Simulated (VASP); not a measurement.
# NbRu (Pm-3m) in VASP: notebook

Runs on NbRu. Level: r2SCAN. Tasks: single point.

Everything below comes from runs of VASP 6.6.1. Logs are shortened: lines on timing, memory, paths and dates and some standing lists are left out, and cuts for length are marked.

## Step 1: The cell of the first run

The structure is cubic, space group Pm-3m (No. 221). Conventional cell: a = 3.184 Å, b = 3.184 Å, c = 3.184 Å, α = 90.00°, β = 90.00°, γ = 90.00°. Within 3.6 Å of Nb (site symmetry m-3m) lie 8 Ru at 2.76 Å and 6 Nb at 3.18 Å. Within 3.6 Å of Ru (site symmetry m-3m) lie 8 Nb at 2.76 Å and 6 Ru at 3.18 Å.

## Step 2: Single point, r2SCAN

Input file POSCAR:

```
NbRu
1.0
    3.1839988984      0.0000000000      0.0000000000
    0.0000000000      3.1839988984      0.0000000000
    0.0000000000      0.0000000000      3.1839988984
Nb Ru
1 1
Direct
    0.0000000000      0.0000000000      0.0000000000
    0.5000000000      0.5000000000      0.5000000000
```

Input file INCAR.step1:

```
PREC     = Accurate       # precision mode
ENCUT    = 550            # plane-wave cutoff, eV
ISMEAR   = 0              # smearing method
SIGMA    = 0.05           # smearing width, eV
LREAL    = False          # projectors in reciprocal space
LASPH    = True           # aspherical terms in the spheres
NELM     = 120            # most SCF steps
NBANDS   = 20             # bands
GGA      = PE             # functional
ALGO     = Normal         # electronic algorithm
EDIFF    = 1E-5           # SCF threshold, eV
LWAVE    = True           # write WAVECAR
LCHARG   = False          # write CHGCAR
GGA_COMPAT= False
```

Input file INCAR.step2:

```
PREC     = Accurate       # precision mode
ENCUT    = 550            # plane-wave cutoff, eV
EDIFF    = 1E-6           # SCF threshold, eV
ISMEAR   = 0              # smearing method
SIGMA    = 0.05           # smearing width, eV
LREAL    = False          # projectors in reciprocal space
LASPH    = True           # aspherical terms in the spheres
NELM     = 120            # most SCF steps
ALGO     = Normal         # electronic algorithm
ISIF     = 2              # what is computed and relaxed
LWAVE    = False          # write WAVECAR
LCHARG   = True           # write CHGCAR
METAGGA  = R2SCAN         # meta-GGA
LMIXTAU  = True         
LELF     = True           # ELF
LVHAR    = True         
NBANDS   = 20             # bands
ISTART   = 1            
GGA_COMPAT= False
```

Input file KPOINTS:

```
regular mesh
0
Gamma
  10 10 10
```

Potentials or basis: VASP PAW PBE potentials, release 64 (Nb_sv, Ru_pv).

On the command line:

```
> cat potpaw_PBE.64/Nb_sv/POTCAR potpaw_PBE.64/Ru_pv/POTCAR > POTCAR
> cp INCAR.step1 INCAR
> mpirun -np 1 vasp_std > vasp.out
> cp INCAR.step2 INCAR
> mpirun -np 1 vasp_std > vasp.out
```

OUTCAR:

```text
PREC = Accurate
   ENCUT = 550
   EDIFF = 1E-6
   ISMEAR = 0
   LREAL = False
   LASPH = True
   NELM = 120
   ISIF = 2
   METAGGA = R2SCAN
   ISTART = 1

 ion  position               nearest neighbor table
   1  0.000  0.000  0.000-   2 2.76   2 2.76   2 2.76   2 2.76   2 2.76   2 2.76   2 2.76   2 2.76

   2  0.500  0.500  0.500-   1 2.76   1 2.76   1 2.76   1 2.76   1 2.76   1 2.76   1 2.76   1 2.76

  LATTYP: Found a simple cubic cell.
 ALAT       =     3.1839988984

  Lattice vectors:

 A1 = (   3.1839988984,   0.0000000000,   0.0000000000)
 A2 = (   0.0000000000,   3.1839988984,   0.0000000000)
 A3 = (   0.0000000000,   0.0000000000,   3.1839988984)

Analysis of symmetry for initial positions (statically):
=====================================================================
 Subroutine PRICEL returns:
 Original cell was already a primitive cell.

 Routine SETGRP: Setting up the symmetry group for a
 simple cubic supercell.

 Subroutine GETGRP returns: Found 48 space group operations
 (whereof 48 operations were pure point group operations)
 out of a pool of 48 trial point group operations.

The static configuration has the point symmetry O_h .

Analysis of symmetry for dynamics (positions and initial velocities):
=====================================================================
 Subroutine PRICEL returns:
 Original cell was already a primitive cell.

 Routine SETGRP: Setting up the symmetry group for a
 simple cubic supercell.

 Subroutine GETGRP returns: Found 48 space group operations
 (whereof 48 operations were pure point group operations)
 out of a pool of 48 trial point group operations.

The dynamic configuration has the point symmetry O_h .

 Subroutine INISYM returns: Found 48 space group operations
 (whereof 48 operations are pure point group operations),
 and found     1 'primitive' translations

----------------------------------------------------------------------------------------

                                     Primitive cell

  volume of cell :      32.2789

  direct lattice vectors                    reciprocal lattice vectors
     3.183998898  0.000000000  0.000000000     0.314070460  0.000000000  0.000000000
     0.000000000  3.183998898  0.000000000     0.000000000  0.314070460  0.000000000
     0.000000000  0.000000000  3.183998898     0.000000000  0.000000000  0.314070460

  length of vectors
     3.183998898  3.183998898  3.183998898     0.314070460  0.314070460  0.314070460

  position of ions in fractional coordinates (direct lattice)
     0.000000000  0.000000000  0.000000000
     0.500000000  0.500000000  0.500000000

  ion indices of the primitive-cell ions
   primitive index   ion index
                 1           1
                 2           2

----------------------------------------------------------------------------------------

 KPOINTS: regular mesh

Automatic generation of k-mesh.
 Grid dimensions read from file:
 generate k-points for:   10   10   10

 Generating k-lattice:

  Cartesian coordinates                     Fractional coordinates (reciprocal lattice)
     0.031407046  0.000000000  0.000000000     0.100000000  0.000000000  0.000000000
     0.000000000  0.031407046  0.000000000     0.000000000  0.100000000  0.000000000
     0.000000000  0.000000000  0.031407046     0.000000000  0.000000000  0.100000000

  Length of vectors
     0.031407046  0.031407046  0.031407046

  Shift w.r.t. Gamma in fractional coordinates (k-lattice)
     0.000000000  0.000000000  0.000000000

 Subroutine IBZKPT returns following result:
 ===========================================

 Found     56 irreducible k-points:

 Following reciprocal coordinates:
            Coordinates               Weight
  0.000000  0.000000  0.000000      1.000000
  0.100000  0.000000  0.000000      6.000000
  0.200000  0.000000  0.000000      6.000000
  0.300000  0.000000  0.000000      6.000000
  0.400000  0.000000  0.000000      6.000000
  0.500000  0.000000  0.000000      3.000000
[... 16 lines left out ...]
  0.200000  0.100000  0.100000     24.000000
  0.300000  0.100000  0.100000     24.000000
 [... further k-points ...]
   k-points           NKPTS =     56   k-points in BZ     NKDIM =     56   number of bands    NBANDS=     20
   number of dos      NEDOS =    301   number of ions     NIONS =      2
   total plane-waves  NPLWV =  13824
   dimension x,y,z NGX =    24 NGY =   24 NGZ =   24
   dimension x,y,z NGXF=    48 NGYF=   48 NGZF=   48
   ions per type =               1   1
   NGX,Y,Z   is equivalent  to a cutoff of  12.53, 12.53, 12.53 a.u.
   NGXF,Y,Z  is equivalent  to a cutoff of  25.06, 25.06, 25.06 a.u.
 SYSTEM =  unknown system
   PREC   = accura    normal or accurate (medium, high low for compatibility)
   ISTART =      1    job   : 0-new  1-cont  2-samecut
   ICHARG =      0    charge: 1-file 2-atom 10-const
   ISPIN  =      1    spin polarized calculation?
   LNONCOLLINEAR =      F non collinear calculations
   LSORBIT =      F    spin-orbit coupling
   LASPH  =      T    aspherical Exc in radial PAW
   ENCUT  =  550.0 eV  40.42 Ry    6.36 a.u.   6.09  6.09  6.09*2*pi/ulx,y,z
   NELM   =    120;   NELMIN=  2; NELMDL=  0     # of ELM steps
   EDIFF  = 0.1E-05   stopping-criterion for ELM
   LREAL  =      F    real-space projection
   EDIFFG = 0.1E-04   stopping-criterion for IOM
   NSW    =      0    number of steps for IOM
   IBRION =     -1    ionic relax: 0-MD 1-quasi-New 2-CG
   NFREE  =      0    steps in history (QN), initial steepest desc. (CG)
   ISIF   =      2    stress and relaxation
   ISYM   =      2    0-nonsym 1-usesym 2-fastsym
   POTIM  = 0.5000    time-step for ionic-motion
   TEBEG  =    0.0;   TEEND  =   0.0 temperature during run
   PSTRESS=    0.0 pullay stress
   NELECT =      27.0000    total number of electrons
   NUPDOWN=      -1.0000    fix difference up-down
   EMIN   =  10.00;   EMAX   =-10.00  energy-range for DOS
   EFERMI =   0.00;   METHOD = LEGACY
   ISMEAR =     0;   SIGMA  =   0.05  broadening in eV -4-tet -1-fermi 0-gaus
   EFERMI_NEDOS =   21; number of points for ismear=-14 and -15
   IALGO  =     38    algorithm
   IMIX   =      4    mixing-type and parameters
     AMIX     =   0.40;   BMIX     =  1.00
     AMIX_MAG =   1.60;   BMIX_MAG =  1.00
  volume/ion in A,a.u.               =      16.14       108.91
  Fermi-wavevector in a.u.,A,eV,Ry     =   1.542493  2.914889 32.372129  2.379284
  Thomas-Fermi vector in A             =   2.648290
   LORBIT       =      0    0 simple, 1 ext, 2 COOP (PROOUT), +10 PAW based schemes
   METAGGA = R2SCAN    functional components
   LHFCALC =     F    Hartree Fock is set to
   AEXX    =    0.0000 exact exchange contribution
   IVDW    =     0    specifies the selected vdW correction
   LEPSILON=     F    determine dielectric tensor
   LRPA    =     F    only Hartree local field effects (RPA)
 non-spin polarized calculation
 Gauss-broadening in eV      SIGMA  =   0.05
  energy-cutoff  :      550.00
  volume of cell :       32.28
 maximum number of plane-waves:       968
   NGX = 13   NGY = 13   NGZ = 13

 number of electron      26.9999998 magnetization

 Free energy of the ion-electron system (eV)
  ---------------------------------------------------
  ext. energy  EPLUGINS =         0.00000000
  ---------------------------------------------------
  free energy    TOTEN  =       -50.67520554 eV

  energy without entropy =      -50.67127276  energy(sigma->0) =      -50.67323915

 E-fermi :  12.3853     XC(G=0): -14.2684

 val. band max:       12.3829608568   @ k =   0.4000   0.0000   0.0000
 cond. band min:      12.3895567468   @ k =   0.5000   0.4000   0.0000
 fundamental gap:      0.0065958900
 Fermi energy:        12.3852507264

 k-point     1 :       0.0000    0.0000    0.0000
  band No.  band energies     occupation
      1     -45.1868      2.00000
      2     -32.1773      2.00000
      3     -32.1773      2.00000
      4     -32.1773      2.00000
      5     -20.3187      2.00000
      6     -20.3187      2.00000
[... 12 lines left out ...]
     19      21.0130      0.00000
     20      21.0130      0.00000

 k-point     2 :       0.1000    0.0000    0.0000
  band No.  band energies     occupation
      1     -45.1842      2.00000
      2     -32.1864      2.00000
      3     -32.1757      2.00000
      4     -32.1757      2.00000
      5     -20.3595      2.00000
      6     -20.3181      2.00000
[... 12 lines left out ...]
     19      20.3642      0.00000
     20      20.8064      0.00000

 k-point     3 :       0.2000    0.0000    0.0000
  band No.  band energies     occupation
      1     -45.1772      2.00000
      2     -32.2101      2.00000
      3     -32.1717      2.00000
      4     -32.1717      2.00000
      5     -20.4650      2.00000
      6     -20.3165      2.00000
[... 12 lines left out ...]
     19      18.9346      0.00000
     20      20.8062      0.00000

 k-point     4 :       0.3000    0.0000    0.0000
  band No.  band energies     occupation
      1     -45.1687      2.00000
      2     -32.2392      2.00000
      3     -32.1667      2.00000
      4     -32.1667      2.00000
      5     -20.5931      2.00000
      6     -20.3146      2.00000
[... 12 lines left out ...]
     19      17.5338      0.00000
     20      20.8063      0.00000

 k-point     5 :       0.4000    0.0000    0.0000
  band No.  band energies     occupation
      1     -45.1617      2.00000
      2     -32.2627      2.00000
      3     -32.1626      2.00000
      4     -32.1626      2.00000
      5     -20.6951      2.00000
      6     -20.3130      2.00000
[... 12 lines left out ...]
     19      16.7977      0.00000
     20      20.8062      0.00000
[... 353 lines left out ...]
      6     -20.6340      2.00000
[... 12 lines left out ...]
     19      16.1610      0.00000
     20      20.8309      0.00000

 k-point    22 :       0.1000    0.1000    0.1000
  band No.  band energies     occupation
      1     -45.1787      2.00000
      2     -32.1861      2.00000
      3     -32.1861      2.00000
      4     -32.1794      2.00000
      5     -20.3695      2.00000
      6     -20.3497      2.00000
[... 12 lines left out ...]
     19      21.2232      0.00000
     20      21.5700      0.00000

 k-point    23 :       0.2000    0.1000    0.1000
  band No.  band energies     occupation
      1     -45.1714      2.00000
      2     -32.2099      2.00000
      3     -32.1819      2.00000
      4     -32.1784      2.00000
      5     -20.4597      2.00000
      6     -20.3532      2.00000
[... 12 lines left out ...]
     19      20.0838      0.00000
     20      20.8063      0.00000

 k-point    24 :       0.3000    0.1000    0.1000
  band No.  band energies     occupation
      1     -45.1623      2.00000
      2     -32.2403      2.00000
      3     -32.1767      2.00000
      4     -32.1761      2.00000
      5     -20.5815      2.00000
      6     -20.3469      2.00000
[... 12 lines left out ...]
     19      18.4287      0.00000
     20      20.8062      0.00000

 [... further k-points ...]
[... 5 lines left out ...]
  --------------------------------------------------------------------------------------
  -------------------------------------------------------------------------------------
  Total       -1.0638260     -1.0638260     -1.0638260      0.0000000      0.0000000      0.0000000
  in kB      -52.8034698    -52.8034698    -52.8034698      0.0000000      0.0000000      0.0000000
  external PRESSURE =     -52.8034698 kB  Pullay stress =       0.0000000 kB

 VOLUME and BASIS-vectors are now :
 -----------------------------------------------------------------------------
  energy-cutoff  :      550.00
  volume of cell :       32.28
      direct lattice vectors                 reciprocal lattice vectors
     3.183998898  0.000000000  0.000000000     0.314070460  0.000000000  0.000000000
     0.000000000  3.183998898  0.000000000     0.000000000  0.314070460  0.000000000
     0.000000000  0.000000000  3.183998898     0.000000000  0.000000000  0.314070460

 POSITION                                       TOTAL-FORCE (eV/Angst)
 -----------------------------------------------------------------------------------
      0.00000      0.00000      0.00000         0.000000      0.000000      0.000000
      1.59200      1.59200      1.59200         0.000000      0.000000      0.000000
 -----------------------------------------------------------------------------------
    total drift:                                0.000000      0.000000     -0.000000

  FREE ENERGIE OF THE ION-ELECTRON SYSTEM (eV)
  ---------------------------------------------------
  free  energy   TOTEN  =       -50.6752055442 eV

  energy  without entropy=      -50.6712727623  energy(sigma->0) =      -50.67323915
```

Wall time 57 s (1 thread of Intel Xeon 8481C, shared host); peak memory 0.17 GiB.

What came out:

```yaml
Free_energy: -50.6752 eV
Pressure: -5.3 GPa
Band_gap_on_the_k_mesh: zero (an odd number of electrons rules out a gap without spin polarisation)
```

Caveat: the cell stands under tension; the PAW data sets were made with another functional, which shifts forces and pressure a little.

## Step 3: Single point, r2SCAN

POSCAR is that of step 2.

Input file INCAR.step1:

```
  PREC = Accurate
  ENCUT = 550
  ISMEAR = -4
  SIGMA = 0.1
  LREAL = False
  LASPH = True
  NELM = 120
  NBANDS = 20
  GGA = PE
  ALGO = Normal
  EDIFF = 1E-5
  LWAVE = True
  LCHARG = False
  GGA_COMPAT = False
```

Input file INCAR.step2:

```
  PREC = Accurate
  ENCUT = 550
  EDIFF = 1E-6
  ISMEAR = -4
  SIGMA = 0.1
  LREAL = False
  LASPH = True
  NELM = 120
  ALGO = Normal
  ISIF = 2
  LWAVE = False
  LCHARG = False
  METAGGA = R2SCAN
  LMIXTAU = True
  NBANDS = 20
  ISTART = 1
  GGA_COMPAT = False
```

KPOINTS is that of step 2.

Potentials or basis: VASP PAW PBE potentials, release 64 (Nb_sv, Ru_pv).

On the command line:

```
> cat potpaw_PBE.64/Nb_sv/POTCAR potpaw_PBE.64/Ru_pv/POTCAR > POTCAR
> cp INCAR.step1 INCAR
> mpirun -np 1 vasp_std > vasp.out
> cp INCAR.step2 INCAR
> mpirun -np 1 vasp_std > vasp.out
```

It took 82 s on 1 thread of Intel Xeon (Emerald Rapids), shared host; peak memory 0.17 GiB.

The run converged. Its results:

| Quantity | Value |
| --- | --- |
| Free energy | -50.6205 eV |
| Pressure | -5.1 GPa |
| Band gap on the k mesh | zero (an odd number of electrons rules out a gap without spin polarisation) |

Levels at points of the mesh, in eV from the Fermi level:
| k point | band 9 | band 10 | band 11 | band 12 | band 13 | band 14 | band 15 | band 16 | band 17 | band 18 |
| --- | --- | --- | --- | --- | --- | --- | --- | --- | --- | --- |
| (0.00, 0.00, 0.00) | -5.98 | -5.98 | -2.49 | -2.49 | -2.49 | 0.86 | 0.86 | 3.42 | 3.42 | 3.42 |
| (0.50, 0.00, 0.00) | -4.38 | -3.93 | -2.46 | -2.46 | -2.45 | -1.51 | -0.29 | -0.29 | 1.00 | 1.75 |
| (0.50, 0.50, 0.00) | -5.89 | -4.20 | -4.20 | -0.27 | 0.09 | 0.87 | 0.87 | 1.32 | 3.31 | 3.77 |
| (0.50, 0.50, 0.50) | -3.78 | -3.78 | -3.07 | -3.07 | -3.07 | -0.19 | -0.19 | 3.45 | 3.45 | 7.38 |

Caveat: the cell stands under tension; the PAW data sets were made with another functional, which shifts forces and pressure a little; tetrahedron occupations give inexact forces and stress in metals.
